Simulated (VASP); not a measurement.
# Lattice of Sn2Pt across functionals and dispersion corrections, part 3 of 3

How close do the usual functionals, with and without dispersion, come to the cell of Sn2Pt? The start is a cell from a database of measured crystal structures.

VASP 6.6.1, plane waves and PAW; the level of theory is named at each step.

Still holding for the runs below: The k-mesh is coarse for a metal.

So far. Step 4 (Relaxation with PBE): It ends at 23.55 Å³/atom, +5.8 % from the start, with -0.03 GPa left. The conventional cell has a = 6.562 Å. Step 5 (Relaxation with r2SCAN): It ends at 22.64 Å³/atom, +1.8 % from the start, with -0.02 GPa left. The conventional cell has a = 6.477 Å.

## Step 6: Relaxation with PBEsol + D3(BJ)

This step: PBEsol with D3(BJ); plane waves and PAW (Sn_d, Pt) (VASP 6.6.1).

A dispersion term adds the long-range attraction that semilocal functionals lack. D3 with Becke-Johnson damping keeps a finite attraction at short range.

Input file INCAR:

```
SYSTEM = Sn2Pt
PREC = Accurate
ENCUT = 520
EDIFF = 1E-06
NELM = 100
ISMEAR = -1
SIGMA = 0.05
LREAL = .FALSE.
ALGO = Normal
GGA = PS
IVDW = 12
NBANDS = 25
LASPH = .TRUE.
LORBIT = 11
LWAVE = .FALSE.
LCHARG = .FALSE.
KPAR = 2
IBRION = 2
NSW = 60
ISIF = 3
EDIFFG = -0.01
```

Input file POSCAR:

```
Sn2Pt
1.0
    0.0000000000      3.2195000000      3.2195000000
    3.2195000000      0.0000000000      3.2195000000
    3.2195000000      3.2195000000      0.0000000000
Sn Pt
2 1
Direct
    0.2500000000      0.2500000000      0.2500000000
    0.7500000000      0.7500000000      0.7500000000
    0.0000000000      0.0000000000      0.0000000000
```

Input file KPOINTS:

```
Automatic mesh
0
Gamma
6 6 6
0 0 0
```

The projector-augmented-wave data sets are Sn_d and Pt (PBE family, release 64).

Launch:

```bash
$ mpirun -np 2 vasp_std
```

Log:

```text
[banner, memory and clock lines left out]
running    2 mpi-ranks, on    1 nodes
[...]
[... a notice as in an earlier step ...]

 LDA part: xc-table for (Slater+PW92), standard interpolation
 POSCAR, INCAR and KPOINTS ok, starting setup
[...]
entering main loop
       N       E                     dE             d eps       ncg     rms          rms(c)
[... 13 cycles as in an earlier step ...]
   1 F= -.18299984E+02 E0= -.18287185E+02  d E =-.183000E+02
[...]
N       E                     dE             d eps       ncg     rms          rms(c)
DAV:   1    -0.181320303060E+02   -0.13000E+01   -0.25456E+01   976   0.660E+01    0.718E+00
DAV:   2    -0.169799485764E+02    0.11521E+01   -0.36913E+00   874   0.208E+01    0.267E+00
DAV:   3    -0.167974391038E+02    0.18251E+00   -0.38250E-01  1057   0.868E+00    0.121E+00
DAV:   4    -0.167489542187E+02    0.48485E-01   -0.12282E-01  1086   0.476E+00    0.281E-01
DAV:   5    -0.167459319233E+02    0.30223E-02   -0.77774E-03   825   0.851E-01    0.112E-01
[...]
DAV:   9    -0.167454718526E+02    0.69699E-06   -0.36802E-06   676   0.144E-02
   2 F= -.18297797E+02 E0= -.18286760E+02  d E =0.218661E-02
 trial-energy change:    0.002187  1 .order    0.004855   -0.062799    0.072510
 step:   0.4937(harm=  0.4641)  dis= 0.00000  next Energy=   -18.315806 (dE=-0.158E-01)
[...]
N       E                     dE             d eps       ncg     rms          rms(c)
DAV:   1    -0.171640300170E+02   -0.41856E+00   -0.69240E+00   984   0.379E+01    0.355E+00
DAV:   2    -0.168714572321E+02    0.29257E+00   -0.91144E-01   872   0.104E+01    0.160E+00
DAV:   3    -0.168228343134E+02    0.48623E-01   -0.10524E-01  1042   0.415E+00    0.738E-01
DAV:   4    -0.168079243215E+02    0.14910E-01   -0.40097E-02  1077   0.269E+00    0.159E-01
DAV:   5    -0.168070902454E+02    0.83408E-03   -0.22894E-03   893   0.523E-01    0.745E-02
DAV:   6    -0.168069597657E+02    0.13048E-03   -0.14303E-04  1003   0.940E-02    0.293E-02
DAV:   7    -0.168069447825E+02    0.14983E-04   -0.18336E-05   992   0.384E-02    0.570E-03
DAV:   8    -0.168069443604E+02    0.42216E-06   -0.18708E-06   631   0.117E-02
   3 F= -.18315807E+02 E0= -.18303055E+02  d E =-.158233E-01
[...]
reached required accuracy - stopping structural energy minimisation
```

Run time: 93 s. Hardware: 2 MPI ranks of AMD EPYC 7R43, shared host; peak memory 0.38 GiB.

Parts of OUTCAR (step 6):

```text
 Edisp (eV)   -1.55233

 Edisp (eV)   -1.50886

  Total       0.00394     0.00394     0.00394    -0.00000     0.00000     0.00000
  in kB       0.09731     0.09731     0.09731    -0.00000     0.00000     0.00000
  external pressure =        0.10 kB  Pullay stress =        0.00 kB

 POSITION                                       TOTAL-FORCE (eV/Angst)
 -----------------------------------------------------------------------------------
      1.59517      1.59517      1.59517         0.000000      0.000000      0.000000
      4.78551      4.78551      4.78551        -0.000000     -0.000000     -0.000000
      0.00000      0.00000      0.00000        -0.000000      0.000000     -0.000000
 -----------------------------------------------------------------------------------
    total drift:                                0.000000      0.000000      0.000000

  FREE ENERGIE OF THE ION-ELECTRON SYSTEM (eV)
  ---------------------------------------------------
  free  energy   TOTEN  =       -18.3158068865 eV

  energy  without entropy=      -18.2903035777  energy(sigma->0) =      -18.30305523

[... 2 parts as in an earlier step ...]

[... 2 further parts left out ...]
[key lines of the parts left out:]
E-fermi :   9.7232
```

Dispersion corrections of this kind ignore metallic screening and tend to overbind metals.

It ends at 21.65 Å³/atom, -2.7 % from the start, with 0.01 GPa left. The conventional cell has a = 6.381 Å. Against plain PBEsol, the dispersion term moves a by -1.2 %.

## Step 7: The cells as a table

This step: relaxed cells at several levels; plane waves and PAW (VASP 6.6.1).

No new run; the numbers come from the runs before.

Lengths are those of the conventional cell; cost is the wall time of each run, as given at its step, times its ranks, without the set-up around it. Results by level, by row:

```tsv
level	volume (Å³/atom)	change from the start (%)	a (Å)	cost (core minutes)
PBEsol	22.43	0.8	6.457	1.8
LDA	22.01	-1.1	6.416	1.8
PBE	23.55	5.8	6.562	2.27
r2SCAN	22.64	1.8	6.477	12.4
PBEsol + D3(BJ)	21.65	-2.7	6.381	3.1
```

## Step 8: Summary of results

| Item | Value |
| --- | --- |
| volume, PBEsol | 22.43 Å³/atom |
| volume, LDA | 22.01 Å³/atom |
| volume, PBE | 23.55 Å³/atom |
| volume, r2SCAN | 22.64 Å³/atom |
| volume, PBEsol + D3(BJ) | 21.65 Å³/atom |

For Sn2Pt the levels give volumes between 21.65 Å³/atom (PBEsol + D3(BJ)) and 23.55 Å³/atom (PBE), a spread of 8.8 %, while the cost of the finished runs spans a factor of 6.9. Against the volume of the start, a cell from experiment, PBEsol comes nearest (+0.8 %) and PBE lies farthest (+5.8 %); thermal expansion is in that cell alone. Within 2 % of it: PBEsol, LDA and r2SCAN. The costs hold the number of ionic steps as well as the price of the functional. Adding D3(BJ) to PBEsol changes the volume by -3.5 % (a by -1.2 %). Pairwise corrections of the D and TS kind ignore the screening in a metal, so they may overbind here. Within 0.02 Å all end in space group Fm-3m; the runs can't lower the symmetry of the start. The k-sampling is coarse for a metal, so the Fermi level, pressures and the shape of the cell carry errors. Spin-orbit coupling is left out. Each is a single relaxation on the plane waves of the start cell, so larger changes of volume carry a basis-set error that was not tested here. Zero-point and thermal expansion are not included.

[Lines on the potential files, build, host, timing and source positions are cut from VASP's logs without a mark.]

[Logs are printed without paths, hosts, clocks, repeated set-up lines and the standing remarks that a program may print on its own settings, such as how far it seeks lower states.]

[Hosts, paths, dates, database ids (printed as entryN), source tags and the programs' standing remarks are cut or masked in the printed files.]

[A measured line is paired with the nearest computed mode of its activity, which favours agreement.]

[In band tables of VASP the shares of atoms and orbitals are scaled to a sum of 1 inside the atoms' spheres.]
